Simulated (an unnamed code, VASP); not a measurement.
**Er (hcp): VASP beside the unnamed code**

Wanted: the spread between two codes on one cell, functional and k mesh. The cell is taken from a series of runs on this material, whose earlier steps may have relaxed, scaled, displaced or heated it; both programs get it as it stands.

Method: plane waves, with VASP 6.6.1 beside it; B3LYP, in the unnamed code.

In doubt: where a d or f shell is part filled, a hybrid can land on a higher state, so the values of those runs are not to be relied on; a part-filled 4f shell, where there is one, can sit in one of many states, so energies may not be the lowest and differences between runs may mislead; derivatives with an open 4f shell can jump between states, which bears on forces and vibrations.

## (1) Set-up

It takes space group P6_3/mmc (No. 194, hexagonal). The conventional cell has a = 3.573 Å, b = 3.573 Å, c = 5.697 Å, α = 90.00°, β = 90.00°, γ = 120.00°. Er has 12 Er at 3.52 to 3.57 Å nearest.

Structure file:

```cif
data_structure
_symmetry_space_group_name_H-M 'P6_3/mmc'
_symmetry_Int_Tables_number 194
_cell_length_a 3.5728
_cell_length_b 3.5728
_cell_length_c 5.6969
_cell_angle_alpha 90.000
_cell_angle_beta 90.000
_cell_angle_gamma 120.000
_cell_volume 62.98
loop_
_atom_site_label
_atom_site_type_symbol
_atom_site_symmetry_multiplicity
_atom_site_Wyckoff_symbol
_atom_site_fract_x
_atom_site_fract_y
_atom_site_fract_z
_atom_site_occupancy
Er1 Er 2 c 0.33333 0.66667 0.25000 1
```

## (2) the unnamed code: single point, B3LYP

The unnamed code runs on its default PAW (the set named soft_2) files.

With cell and atoms fixed, the geometry can't cause a difference; cores, projectors, grids and the points listed under the comparison can.

input.yaml reads:

```yaml
crystal:
  lattice:
    - [3.5728421907, 0.0, 0.0]
    - [-1.7864210953, 3.0941721008, 0.0]
    - [0.0, 0.0, 5.6969451094]
  atoms:
    - { symbol: Er, position: [0.3333333333, 0.6666666667, 0.25], spin: 3.0 }
    - { symbol: Er, position: [0.6666666667, 0.3333333333, 0.75], spin: 3.0 }
magnetization:
  spin_polarized: true
basis:
  ecutwfc: 420
  xc_grid: 2
hamiltonian:
  xc: b3lyp
kpoints:
  mp_grid: { grid: [7, 7, 4] }
scf:
  occupations: { method: fermi_dirac, width: 0.05 }
  max_iter: 150
output:
  forces: true
  stress: true
checkpoint:
  write: "../Er.b3lyp.run"
  compress: false
  write_wavefunctions: false
  write_every: 100000
```

The run is started by

```
> dft run input.yaml --threads 8 --pin off --max-ram 13189MiB --backend cpu --events-out ev --progress --plain --runs-dir out
```

Numbers of over 12 decimals in the logs are rounded to 6 here.

The log of the run:

```text
Warning: output.stress: scf.convergence.dr2_threshold = 1e-7 eV (the SCF's general default) is looser than the 2e-10 eV advised for a printed stress (1e-10 eV for each atom of the cell: 2). What an SCF threshold leaves in a stress goes as its square root, and in the free energy as the threshold itself, and one threshold admits the most on a small cell: [figures from the program's tests cut] Set scf.convergence.dr2_threshold to 2e-10 eV or tighter. The threshold is an SCF's pass mark: one that does not reach it within its budget of iterations ends unconverged, or closes short of it on a stop that the run arms, and scf.convergence.dr2_threshold's page says what that costs each kind of run
Warning: output.stress: scf.exx.energy_threshold = 1e-6 eV is looser than the 2e-8 eV advised for a stress under a hybrid functional (1e-8 eV for each atom of the cell: 2). Every SCF of the exchange loop can meet its threshold on dr2 while the loop round them stops early: no threshold on dr2 bounds what that leaves in the stress. Set scf.exx.energy_threshold to 2e-8 eV or tighter. The threshold is the loop's pass mark: a loop that does not reach it within its budget of cycles ends unconverged, and scf.exx.energy_threshold's page has the law
Engine: dft, aarch64-unknown-linux-gnu
Pseudopotentials: kind: paw
Pseudopotential: Er, paw, valence charge 22, recommended cutoff 420 eV (normal), Er.paw
Functional definition: B3LYP
  parameter a0 = 0.2
  parameter ax = 0.72
  parameter ac = 0.81
  exchange = (1 - a0 - ax)*slater_x + ax*b88_x + a0*exact_x
  correlation = (1 - ac)*vwn_rpa_c + ac*lyp_c
Crystal: 2 atoms, lattice volume = 62.980 Å³
Basis set: ecut = 420 eV, 1225 PW (Γ), exchange–correlation on 48×48×80 points (8 copies of the dense FFT grid, shifted against one another)
Bands: 30, of which v1, the nominal top of the filled ones, is band 22 counted from 1 (21 counted from 0)
Symmetry: 24 space group operations
Space group: P63/mmc (ITA 194), of the structure as read, at distance tolerance 4.0e-5 Å
Magnetic group: BNS 194.263 (UNI 1493), of the structure as read, at distance tolerance 4.0e-5 Å
k-points: 24 of 196
Non-local potential: Er, projectors of the file, l = 0: 3, l = 1: 2, l = 2: 2, l = 3: 3
PAW form: soft (Blöchl's): semilocal exchange-correlation on the pseudo side does not see the compensation charge
PAW frozen core: Er, regenerated for the run's functional, and the local potential with it (the file was generated under x = pbe(κ = 0.804, μ = 0.219515), c = pbe(β = 0.066725))
PAW one-centre angular grid: Er, 590 points (default); XC on 64 Gauss nodes
Initial density: superposition of atomic densities (chi_scale 0.1, normalization cell)
Starting moments: Σ|m| = 6 μB on 2 of 2 sites
Initial wavefunctions: pseudopotential atomic-orbital guess
Functional: x = 0.1 slater + 0.9 b88, c = 0.19 vwn_rpa + 0.81 lyp, warm-up for x = 0.08 slater + 0.72 b88 + 0.2 exact, c = 0.19 vwn_rpa + 0.81 lyp
iter 1 solved again at ethr=2.44e-4 eV; its pass at ethr=1.00e-1 eV (dr2=1.07e-1 eV) is discarded
SCF iter   1: F=—  HF=-24200.264542 eV  |F-HF|=—  |Δ(HF+E_count)|=         —  Δρ=4.32e-2 (↑4.32e-2 ↓4.08e-2)  dr2=2.02e-2  dr2_m=1.02e0  M=4.927 μB ∫|m|=4.927 μB  β_m=0.30  ethr=2.44e-4  ⟨swp⟩=6.4  Hψ=9611  notcnv=0
preconditioner: auto → Kerker (q_TF=auto, 2.570 Å⁻¹)  [metal: Δε(μ)=0.004 eV  Ē_g=9.185 eV  σ=0.050 eV  W_gap=0.02  n_scr=22 (ndim 8)  ℏωp=29.6 eV  f_vac=0.000  D(μ)=45.32/eV (n_scr^D=1580)]
spin=Collinear: Kerker preconditioning applied to the charge; magnetization (m = ρ↑ − ρ↓) channel mixes plain (no charge-response kernel on spin).
SCF iter   2: F=—  HF=-24200.510203 eV  |F-HF|=—  |Δ(HF+E_count)|=   2.46e-1  Δρ=6.54e-2 (↑2.90e-2 ↓6.54e-2)  dr2=7.59e-1  dr2_m=1.25e0  M=5.360 μB ∫|m|=5.360 μB  β_m=0.30  ethr=4.59e-5  ⟨swp⟩=4.1  Hψ=4275  notcnv=0  defer=6
SCF iter   3: F=—  HF=-24200.603674 eV  |F-HF|=—  |Δ(HF+E_count)|=   9.35e-2  Δρ=3.60e-2 (↑1.92e-2 ↓3.60e-2)  dr2=1.86e-1  dr2_m=4.21e-1  M=5.071 μB ∫|m|=5.071 μB  β_m=0.30  ethr=4.59e-5  ⟨swp⟩=3.1  Hψ=3624  notcnv=0  defer=4
SCF iter   4: F=—  HF=-24200.777556 eV  |F-HF|=—  |Δ(HF+E_count)|=   1.74e-1  Δρ=5.08e-2 (↑1.58e-2 ↓5.08e-2)  dr2=5.12e-1  dr2_m=4.19e-1  M=4.662 μB ∫|m|=4.664 μB  β_m=0.30  ethr=4.59e-5  ⟨swp⟩=3.5  Hψ=3785  notcnv=0  defer=3
SCF iter   5: F=—  HF=-24200.760280 eV  |F-HF|=—  |Δ(HF+E_count)|=   1.73e-2  Δρ=3.25e-2 (↑1.63e-2 ↓3.25e-2)  dr2=5.16e-1  dr2_m=1.14e-1  M=4.439 μB ∫|m|=4.474 μB  β_m=0.30  ethr=4.59e-5  ⟨swp⟩=3.6  Hψ=3386  notcnv=0  defer=2
[...]
SCF iter   4: F=-24198.223802 eV  HF=-24198.223798 eV  |F-HF|=4.41e-6  |Δ(HF+E_count)|=   3.08e-4  Δρ=9.98e-5 (↑9.98e-5 ↓8.96e-5)  dr2=8.84e-5  dr2_m=4.81e-6  M=7.220 μB ∫|m|=7.222 μB  ethr=8.39e-9  ⟨swp⟩=4.3  Hψ=3540  notcnv=0  defer=1
SCF 18 stopped early in 4 iterations: F = -24198.223802 eV  dr2 = 8.84e-5
hybrid outer 17: dexx = +1.696e-3 eV, tail = inf eV, Δε = 1.30e-1 eV (about 1.27e0 eV left of the loop's levels)
Frozen-core exchange: fock
SCF iter   1: F=—  HF=-24198.223989 eV  |F-HF|=—  |Δ(HF+E_count)|=         —  Δρ=8.56e-5 (↑8.56e-5 ↓8.21e-5)  dr2=9.29e-5  dr2_m=3.40e-6  M=7.227 μB ∫|m|=7.230 μB  β_m=0.30  ethr=2.20e-6  ⟨swp⟩=2.2  Hψ=2890  notcnv=0
[...]
SCF iter  10: F=—  HF=-24198.224894 eV  |F-HF|=—  |Δ(HF+E_count)|=   5.61e-5  Δρ=9.63e-6 (↑9.63e-6 ↓7.93e-6)  dr2=1.30e-6  dr2_m=2.70e-8  M=7.255 μB ∫|m|=7.258 μB  β_m=0.80  ethr=1.94e-9  ⟨swp⟩=5.2  Hψ=4710  notcnv=0  defer=1
SCF iter  11: F=—  HF=-24198.224897 eV  |F-HF|=—  |Δ(HF+E_count)|=   2.91e-6  Δρ=6.45e-6 (↑5.13e-6 ↓6.45e-6)  dr2=8.59e-8  dr2_m=1.11e-8  M=7.254 μB ∫|m|=7.257 μB  β_m=0.87  ethr=1.45e-10  ⟨swp⟩=4.3  Hψ=5021  notcnv=0  defer=2
SCF iter  12: F=—  HF=-24198.224897 eV  |F-HF|=—  |Δ(HF+E_count)|=   1.84e-7  Δρ=5.35e-6 (↑5.35e-6 ↓5.25e-6)  dr2=5.65e-8  dr2_m=3.53e-9  M=7.254 μB ∫|m|=7.257 μB  β_m=0.74  ethr=6.51e-11  ⟨swp⟩=4.4  Hψ=4766  notcnv=0  defer=2
SCF iter  13: F=—  HF=-24198.224897 eV  |F-HF|=—  |Δ(HF+E_count)|=   6.47e-9  Δρ=1.91e-6 (↑1.73e-6 ↓1.91e-6)  dr2=6.61e-9  dr2_m=1.36e-9  M=7.254 μB ∫|m|=7.257 μB  β_m=0.87  ethr=6.51e-11  ⟨swp⟩=4.1  Hψ=4361  notcnv=0  defer=2
SCF iter  14: F=—  HF=-24198.224897 eV  |F-HF|=—  |Δ(HF+E_count)|=   1.99e-8  Δρ=6.18e-7 (↑5.59e-7 ↓6.18e-7)  dr2=6.72e-10  dr2_m=1.50e-10  M=7.254 μB ∫|m|=7.257 μB  β_m=0.93  ethr=4.28e-12  ⟨swp⟩=5.3  Hψ=4387  notcnv=0  defer=2
SCF iter  15: F=—  HF=-24198.224897 eV  |F-HF|=—  |Δ(HF+E_count)|=   2.23e-9  Δρ=1.04e-7 (↑9.72e-8 ↓1.04e-7)  dr2=1.62e-11  dr2_m=5.01e-12  M=7.254 μB ∫|m|=7.257 μB  β_m=0.95  ethr=1.00e-12  ⟨swp⟩=5.5  Hψ=3716  notcnv=0
SCF iter  16: F=-24198.224897 eV  HF=-24198.224897 eV  |F-HF|=7.28e-12  |Δ(HF+E_count)|=  7.28e-11  Δρ=2.67e-8 (↑1.21e-8 ↓2.67e-8)  dr2=4.52e-13  dr2_m=1.79e-13  M=7.254 μB ∫|m|=7.257 μB  ethr=1.00e-12  ⟨swp⟩=3.5  Hψ=2681  notcnv=0
SCF 19 converged in 16 iterations: F = -24198.224897 eV  dr2 = 4.52e-13
  Residual-converged pass: ⟨swp⟩=5.7  Hψ=5461  notcnv=0  max |occ|·‖R‖ = 9.9e-9 eV (tolerance 1.0e-8 eV)  dr2=3.96e-13  dr2_m=9.27e-14  dr2_onsite=1.44e-13  max |Δocc| = 3.1e-12
hybrid outer 18: dexx = +3.405e-3 eV, tail = 1.86e-3 eV, Δε = 2.74e-1 eV (about 1.15e0 eV left of the loop's levels)
Frozen-core exchange: fock
SCF iter   1: F=—  HF=-24198.224894 eV  |F-HF|=—  |Δ(HF+E_count)|=         —  Δρ=3.36e-6 (↑1.06e-6 ↓3.36e-6)  dr2=3.50e-8  dr2_m=1.67e-9  M=7.254 μB ∫|m|=7.257 μB  β_m=0.30  ethr=3.57e-8  ⟨swp⟩=3.1  Hψ=2942  notcnv=0
preconditioner: auto → none  [insulator: Δε(μ)=0.342 eV  Ē_g=14.515 eV  σ=0.050 eV  W_gap=0.90  n_scr=22 (ndim 8)  ℏωp=29.6 eV  f_vac=0.000  D(μ)=0.27/eV (n_scr^D=0)]
SCF iter   2: F=—  HF=-24198.224894 eV  |F-HF|=—  |Δ(HF+E_count)|=   1.27e-7  Δρ=3.72e-6 (↑1.22e-6 ↓3.72e-6)  dr2=1.04e-8  dr2_m=3.05e-9  M=7.254 μB ∫|m|=7.257 μB  β_m=0.43  ethr=1.62e-11  ⟨swp⟩=5.1  Hψ=4801  notcnv=0  defer=2
SCF iter   3: F=-24198.224894 eV  HF=-24198.224894 eV  |F-HF|=2.76e-9  |Δ(HF+E_count)|=   2.73e-8  Δρ=2.42e-6 (↑1.34e-6 ↓2.42e-6)  dr2=1.23e-9  dr2_m=1.89e-9  M=7.254 μB ∫|m|=7.257 μB  ethr=1.24e-11  ⟨swp⟩=5.0  Hψ=3714  notcnv=0  defer=2
SCF 20 converged in 3 iterations: F = -24198.224894 eV  dr2 = 1.23e-9
  Residual-converged pass: ⟨swp⟩=3.7  Hψ=3048  notcnv=0  max |occ|·‖R‖ = 1.8e-6 eV (tolerance 1.8e-6 eV)  dr2=1.22e-9  dr2_m=1.88e-9  dr2_onsite=1.70e-9  max |Δocc| = 6.1e-13
hybrid outer 19: dexx = +2.051e-7 eV, tail = 2.62e-8 eV, Δε = 6.72e-4 eV (about 2.83e-4 eV left of the loop's levels), ΔF = 1.16e-17 eV/Å (tail 6.06e-18)
this state was not tested for a lower state beside it, because the functional holds exact exchange (a hybrid, or Hartree-Fock), whose exchange loop this test does not read (fock_operator); the stability check (scf.self_checks: high) cannot read this state: a pseudopotential is PAW: the check reads norm-conserving sets alone
hybrid SCF converged: 19 outer / 144 inner (+34 warm-up), last move |dexx| = 2.05e-7 eV, tail = 2.62e-8 eV
Magnetization: 7.2544 μB (25.6272 up, 18.3728 down)
Absolute magnetization: 7.2571 μB (∫|ρ↑−ρ↓|, with the PAW one-centre terms)
Spin contamination: 0.0169 ħ² per cell (⟨S²⟩ above its minimum at these occupations)
Per-site moments (μB) at R_I (Å): [(3.371033, 1.450738), (3.371033, 1.450738)]
Free energy (F): -24198.224894 eV
Frozen-core exchange: fock
Harris-Foulkes:  -24198.224894 eV  (|F-HF|=2.76e-9)
Internal energy: -24198.221803 eV  (E = F + TS)
E sigma→0 (E₀):  -24198.223349 eV
Entropy (-TS):   -0.003090 eV (-1.545 meV/atom)
Fermi energy:    12.965162 eV
--- Per-component energies (eV) ---
  E_band       = -147.836827
  E_kinetic    = 767.848203
  E_local      = -9023.121104  (includes V_loc(G=0)·N_el)
  E_nonlocal   = 1268.884897
  E_hartree    = 3797.794381
  E_xc         = -324.280610
  E_vxc        = -377.590982  (∫ρ·V_xc dr)
  E_exx        = -146.342518  (= α·E_x^exact, valence–valence)
  E_paw        = -14167.603653  (= ΣΔE_a)
  E_vpaw       = -86.761061  (= ΣTr[D̂ρ^β])
  E_aug_tail   = 0.000001  (compensation charges beyond the density's cutoff)
  E_ewald      = -6373.691944
  E_core_change = 2.290546  (= ΣΔE_core)
  E_smearing   = -0.003090  (= −TS)
  E_closure    = -0.000001  (closes the sum)
  Σ components = -24198.224894   (vs F -24198.224894, Δ=0.00e0)
--- Forces (eV/Å), atoms counted from 1 ---
  atom   1  Er     0.00000000    -0.00000000     0.00000000
  atom   2  Er    -0.00000000     0.00000000     0.00000000
  max |Σ_I F_I| component: 6.94e-18 eV/Å
--- Stress (GPa, compression-positive) ---
        0.896048      -0.000000       0.000000
       -0.000000       0.896048       0.000000
        0.000000       0.000000       2.054971
  P = ⅓ Tr σ = 1.2824 GPa (12.824 kbar)
--- Band table (eV; the first three rows and the last of 48) ---
  k-point 0 ↑: bands = [... 18 lower, 4.9166, 4.9166, 5.0657, 5.0697, 6.1238, 9.6139, 13.3281, 15.2217, ... 3 higher]
  k-point 1 ↑: bands = [... 18 lower, 4.9157, 4.9157, 5.0663, 5.0691, 6.5959, 9.1478, 13.2094, 14.8330, ... 3 higher]
  k-point 2 ↑: bands = [... 18 lower, 4.9117, 4.9117, 5.0677, 5.0677, 7.8262, 7.8262, 13.8440, 13.8440, ... 3 higher]
  k-point 23 ↓: bands = [... 18 lower, 13.4540, 13.4540, 13.9899, 13.9899, 14.0221, 14.0221, 14.3739, 14.3739, ... 3 higher]
  guard bands above this table: 1 of the run's 30 bands, where the rule asks 3: the bands that hold charge and the lowest empty level above them stay in the table. The solve was not asked for them (output.publish_guard_bands: true or output.eigenvalues: true publishes all)
```

Wall time 84 s (8 threads of Arm Neoverse V2, shared host).

The column dr2 measures how far the density is from self-consistency, as an energy; F and HF (Harris–Foulkes) agree once it is small.

The run ends at a pressure of 1.28 GPa.

(Part 1 of 2 ends here.)

[Lines on the potential files, build, host, timing and source positions are cut from VASP's logs without a mark.]

[Logs are printed without paths, hosts, clocks, repeated set-up lines and the standing remarks that a program may print on its own settings, such as how far it seeks lower states.]

[Hosts, paths, dates, database ids (printed as entryN), source tags and the programs' standing remarks are cut or masked in the printed files.]

[VASP runs that did not converge can be left out without a line of their own.]
